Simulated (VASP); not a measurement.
# AgAu (P-6m2) in VASP: notebook

The runs below take AgAu through single point, with PBEsol.

Everything below comes from runs of VASP 6.6.1. Logs are shortened: lines on timing, memory, paths and dates and some standing lists are left out, and cuts for length are marked.

**1. The cell of the first run**

It takes space group P-6m2 (No. 187, hexagonal). Conventional cell: a = 2.935 Å, b = 2.935 Å, c = 4.697 Å, α = 90.00°, β = 90.00°, γ = 120.00°. Within 3.8 Å of Ag (site symmetry -6m2) lie 6 Au at 2.90 Å and 6 Ag at 2.94 Å. Within 3.8 Å of Au (site symmetry -6m2) lie 6 Ag at 2.90 Å and 6 Au at 2.94 Å.

**2. Single point, PBEsol**

INCAR

```
PREC     = Accurate       # precision mode
ENCUT    = 520            # plane-wave cutoff, eV
EDIFF    = 1E-6           # SCF threshold, eV
ISMEAR   = 1              # smearing method
SIGMA    = 0.1            # smearing width, eV
LREAL    = F              # projectors in reciprocal space
LASPH    = T              # aspherical terms in the spheres
NELM     = 100            # most SCF steps
ALGO     = Normal         # electronic algorithm
ISIF     = 2              # what is computed and relaxed
LWAVE    = F              # write WAVECAR
LCHARG   = F              # write CHGCAR
GGA      = PS             # functional
NBANDS   = 18             # bands
```

KPOINTS

```
regular mesh
0
Gamma
  12 12 7
```

POSCAR

```
AgAu
1.0
    2.9351700000      0.0000000000      0.0000000000
   -1.4675800000      2.5419300000      0.0000000000
    0.0000000000      0.0000000000      4.6969100000
Ag Au
1 1
Direct
    0.0000000000      0.0000000000      0.5000000000
    0.6666666667      0.3333333333      0.0000000000
```

Potentials or basis: VASP PAW PBE potentials, release 64 (Ag, Au).

The run is started by

```console
$ cat potpaw_PBE.64/Ag/POTCAR potpaw_PBE.64/Au/POTCAR > POTCAR
$ mpirun -np 1 vasp_std > vasp.out
```

OUTCAR:

```text
PREC = Accurate
   ENCUT = 520
   EDIFF = 1E-6
   ISMEAR = 1
   LREAL = F
   LASPH = T
   NELM = 100
   ISIF = 2
   GGA = PS

 ion  position               nearest neighbor table
   1  0.000  0.000  0.500-   2 2.90   2 2.90   2 2.90   2 2.90   2 2.90   2 2.90
   2  0.667  0.333  0.000-   1 2.90   1 2.90   1 2.90   1 2.90   1 2.90   1 2.90

  LATTYP: Found a hexagonal cell.
 ALAT       =     2.9351700000
 C/A-ratio  =     1.6002173639

  Lattice vectors:

 A1 = (   2.9351700000,   0.0000000000,   0.0000000000)
 A2 = (  -1.4675800000,   2.5419300000,   0.0000000000)
 A3 = (   0.0000000000,   0.0000000000,   4.6969100000)

Analysis of symmetry for initial positions (statically):
=====================================================================
 Subroutine PRICEL returns:
 Original cell was already a primitive cell.

 Routine SETGRP: Setting up the symmetry group for a
 hexagonal supercell.

 Subroutine GETGRP returns: Found 12 space group operations
 (whereof 12 operations were pure point group operations)
 out of a pool of 24 trial point group operations.

The static configuration has the point symmetry D_3h.

Analysis of symmetry for dynamics (positions and initial velocities):
=====================================================================
 Subroutine PRICEL returns:
 Original cell was already a primitive cell.

 Routine SETGRP: Setting up the symmetry group for a
 hexagonal supercell.

 Subroutine GETGRP returns: Found 12 space group operations
 (whereof 12 operations were pure point group operations)
 out of a pool of 24 trial point group operations.

The dynamic configuration has the point symmetry D_3h.

 Subroutine INISYM returns: Found 12 space group operations
 (whereof 12 operations are pure point group operations),
 and found     1 'primitive' translations

----------------------------------------------------------------------------------------

                                     Primitive cell

  volume of cell :      35.0436

  direct lattice vectors                    reciprocal lattice vectors
     2.935170000  0.000000000  0.000000000     0.340695769  0.196700262  0.000000000
    -1.467580000  2.541930000  0.000000000     0.000000000  0.393401864  0.000000000
     0.000000000  0.000000000  4.696910000     0.000000000  0.000000000  0.212905932
[... 74 lines left out ...]
 SYSTEM =  unknown system
   PREC   = accura    normal or accurate (medium, high low for compatibility)
   ISTART =      0    job   : 0-new  1-cont  2-samecut
   ICHARG =      2    charge: 1-file 2-atom 10-const
   ISPIN  =      1    spin polarized calculation?
   LNONCOLLINEAR =      F non collinear calculations
   LSORBIT =      F    spin-orbit coupling
   LASPH  =      T    aspherical Exc in radial PAW
   ENCUT  =  520.0 eV  38.22 Ry    6.18 a.u.   5.46  5.46  8.73*2*pi/ulx,y,z
   NELM   =    100;   NELMIN=  2; NELMDL= -5     # of ELM steps
   EDIFF  = 0.1E-05   stopping-criterion for ELM
   LREAL  =      F    real-space projection
   EDIFFG = 0.1E-04   stopping-criterion for IOM
   NSW    =      0    number of steps for IOM
   IBRION =     -1    ionic relax: 0-MD 1-quasi-New 2-CG
   NFREE  =      0    steps in history (QN), initial steepest desc. (CG)
   ISIF   =      2    stress and relaxation
   ISYM   =      2    0-nonsym 1-usesym 2-fastsym
   POTIM  = 0.5000    time-step for ionic-motion
   TEBEG  =    0.0;   TEEND  =   0.0 temperature during run
   PSTRESS=    0.0 pullay stress
   NELECT =      22.0000    total number of electrons
   NUPDOWN=      -1.0000    fix difference up-down
   EMIN   =  10.00;   EMAX   =-10.00  energy-range for DOS
   EFERMI =   0.00;   METHOD = LEGACY
   ISMEAR =     1;   SIGMA  =   0.10  broadening in eV -4-tet -1-fermi 0-gaus
   EFERMI_NEDOS =   21; number of points for ismear=-14 and -15
   IALGO  =     38    algorithm
   IMIX   =      4    mixing-type and parameters
     AMIX     =   0.40;   BMIX     =  1.00
     AMIX_MAG =   1.60;   BMIX_MAG =  1.00
  volume/ion in A,a.u.               =      17.52       118.24
  Fermi-wavevector in a.u.,A,eV,Ry     =   1.401778  2.648977 26.735212  1.964983
  Thomas-Fermi vector in A             =   2.524606
   LORBIT       =      0    0 simple, 1 ext, 2 COOP (PROOUT), +10 PAW based schemes
   GGA     = PS    functional components
   LHFCALC =     F    Hartree Fock is set to
   AEXX    =    0.0000 exact exchange contribution
   IVDW    =     0    specifies the selected vdW correction
   LEPSILON=     F    determine dielectric tensor
   LRPA    =     F    only Hartree local field effects (RPA)
 non-spin polarized calculation
 Methfessel and Paxton  Order N= 1 SIGMA  =   0.10
  energy-cutoff  :      520.00
  volume of cell :       35.04
 maximum number of plane-waves:       965
 NGX is ok and might be reduce to    24
   NGX = 11   NGY = 11   NGZ = 17

 number of electron      22.0000009 magnetization

 Free energy of the ion-electron system (eV)
  ---------------------------------------------------
  ext. energy  EPLUGINS =         0.00000000
  ---------------------------------------------------
  free energy    TOTEN  =        -7.26181210 eV

  energy without entropy =       -7.26210598  energy(sigma->0) =       -7.26191006

 E-fermi :   8.2923     XC(G=0): -12.4840

 val. band max:        8.2906269829   @ k =   0.5000   0.0000   0.2857
 cond. band min:       8.3229997588   @ k =   0.5000   0.0000   0.1429
 fundamental gap:      0.0323727759
 Fermi energy:         8.2923296254

 k-point     1 :       0.0000    0.0000    0.0000
  band No.  band energies     occupation
      1      -0.4329      2.00000
      2       1.8456      2.00000
      3       3.7838      2.00000
      4       3.7838      2.00000
      5       3.8255      2.00000
      6       4.2288      2.00000
[... 481 lines left out ...]
      5       3.8636      2.00000
      6       4.0635      2.00000
[... 10 lines left out ...]
     17      23.0009      0.00000
     18      24.5970      0.00000

 [... further k-points ...]
[... 5 lines left out ...]
  --------------------------------------------------------------------------------------
  -------------------------------------------------------------------------------------
  Total       -1.1089205     -1.1089189     -1.0782723     -0.0000022      0.0000000      0.0000000
  in kB      -50.6992939    -50.6992227    -49.2980732     -0.0000997      0.0000000      0.0000000
  external PRESSURE =     -50.2321966 kB  Pullay stress =       0.0000000 kB

 VOLUME and BASIS-vectors are now :
 -----------------------------------------------------------------------------
  energy-cutoff  :      520.00
  volume of cell :       35.04
      direct lattice vectors                 reciprocal lattice vectors
     2.935170000  0.000000000  0.000000000     0.340695769  0.196700262  0.000000000
    -1.467580000  2.541930000  0.000000000     0.000000000  0.393401864  0.000000000
     0.000000000  0.000000000  4.696910000     0.000000000  0.000000000  0.212905932

 POSITION                                       TOTAL-FORCE (eV/Angst)
 -----------------------------------------------------------------------------------
      0.00000      0.00000      2.34845        -0.000000      0.000000      0.000000
      1.46759      0.84731      0.00000         0.000000     -0.000000      0.000000
 -----------------------------------------------------------------------------------
    total drift:                                0.000007      0.000002      0.000000

  FREE ENERGIE OF THE ION-ELECTRON SYSTEM (eV)
  ---------------------------------------------------
  free  energy   TOTEN  =        -7.2618121043 eV

  energy  without entropy=       -7.2621059818  energy(sigma->0) =       -7.26191006
```

OSZICAR:

```text
N       E                     dE             d eps       ncg     rms          rms(c)
DAV:   1     0.124327364419E+03    0.12433E+03   -0.11689E+04  2736   0.120E+03
DAV:   2    -0.585603124050E+01   -0.13018E+03   -0.12413E+03  2868   0.266E+02
DAV:   3    -0.792866028317E+01   -0.20726E+01   -0.20636E+01  3270   0.365E+01
DAV:   4    -0.793625891279E+01   -0.75986E-02   -0.75979E-02  3050   0.219E+00
DAV:   5    -0.793632665385E+01   -0.67741E-04   -0.67741E-04  3068   0.224E-01    0.960E+00
DAV:   6    -0.729451979923E+01    0.64181E+00   -0.14747E+00  2844   0.117E+01    0.609E+00
DAV:   7    -0.726814357643E+01    0.26376E-01   -0.39076E-02  3026   0.229E+00    0.323E+00
DAV:   8    -0.726202632214E+01    0.61173E-02   -0.64482E-03  2968   0.102E+00    0.207E-01
DAV:   9    -0.726181697082E+01    0.20935E-03   -0.64498E-04  2946   0.476E-01    0.674E-02
DAV:  10    -0.726181146379E+01    0.55070E-05   -0.13340E-04  2990   0.853E-02    0.218E-02
DAV:  11    -0.726181210427E+01   -0.64048E-06   -0.96991E-06  2978   0.508E-02
   1 F= -.72618121E+01 E0= -.72619101E+01  d E =0.293878E-03
```

stdout:

```text
POSCAR found type information on POSCAR AgAu
 POSCAR found :  2 types and       2 ions
 scaLAPACK will be used
 -----------------------------------------------------------------------------
|                                                                             |
|                                                                             |
|     You enforced a specific xc type in the INCAR file but a different       |
|     I HOPE YOU KNOW WHAT YOU ARE DOING!                                     |
|                                                                             |
 -----------------------------------------------------------------------------

 LDA part: xc-table for (Slater+PW92), standard interpolation
 POSCAR, INCAR and KPOINTS ok, starting setup
 FFT: planning ... GRIDC
 FFT: planning ... GRID_SOFT
 FFT: planning ... GRID
 WAVECAR not read
 entering main loop
```

Wall time 17 s (1 thread of Intel Xeon 6975P-C, shared host); peak memory 0.19 GiB.

Results:

| Property | Result |
| --- | --- |
| Free energy | -7.2618 eV |
| Pressure | -5.0 GPa |
| Band gap on the k mesh | zero (band 11 reaches 11.45 eV, above the bottom of band 12 at 5.68 eV) |

Caveat: the PAW data sets were made with another functional, which shifts forces and pressure a little; spin-orbit coupling is left out, which moves the levels of the heavy elements.

**3. Single point, PBEsol**

INCAR

```
SYSTEM = AgAu
PREC     = Accurate       ! precision mode
ENCUT    = 520            ! plane-wave cutoff, eV
EDIFF    = 1E-6           ! SCF threshold, eV
ISMEAR   = 1              ! smearing method
SIGMA    = 0.1            ! smearing width, eV
LREAL    = .FALSE.        ! projectors in reciprocal space
LASPH    = .TRUE.         ! aspherical terms in the spheres
NELM     = 80             ! most SCF steps
ALGO     = Normal         ! electronic algorithm
ISIF     = 2              ! what is computed and relaxed
LWAVE    = .FALSE.        ! write WAVECAR
LCHARG   = .FALSE.        ! write CHGCAR
GGA      = PS             ! functional
NBANDS   = 18             ! bands
```

KPOINTS

```
regular mesh
0
G
  12 12 7
  0 0 0
```

POSCAR is that of step 2.

Potentials or basis: VASP PAW PBE potentials, release 64 (Ag, Au).

The run is started by

```console
$ cat potpaw_PBE.64/Ag/POTCAR potpaw_PBE.64/Au/POTCAR > POTCAR
$ mpirun -np 1 vasp_std > vasp.out
```

Wall time 18 s (1 thread of Intel Xeon 6975P-C, shared host); peak memory 0.19 GiB.

Results (log left out):

```yaml
Free_energy: -7.2618 eV
Pressure: -5.0 GPa
Band_gap_on_the_k_mesh: zero (band 11 reaches 11.45 eV, above the bottom of band 12 at 5.68 eV)
```

Stress tensor (GPa, compression positive):
```
-5.07  0.00  0.00
 0.00 -5.07  0.00
 0.00  0.00 -4.93
```

Levels at points of the mesh, in eV from the Fermi level:
```tsv
k point	band 7	band 8	band 9	band 10	band 11	band 12	band 13	band 14	band 15	band 16
(0.00, 0.00, 0.00)	-4.06	-3.91	-3.91	-2.45	-2.45	-0.45	3.52	14.78	17.15	17.31
(0.50, 0.00, 0.00)	-3.63	-2.88	-2.25	-1.79	0.08	1.35	6.38	7.19	8.51	9.98
```

Caveat: the PAW data sets were made with another functional, which shifts forces and pressure a little; spin-orbit coupling is left out, which moves the levels of the heavy elements.
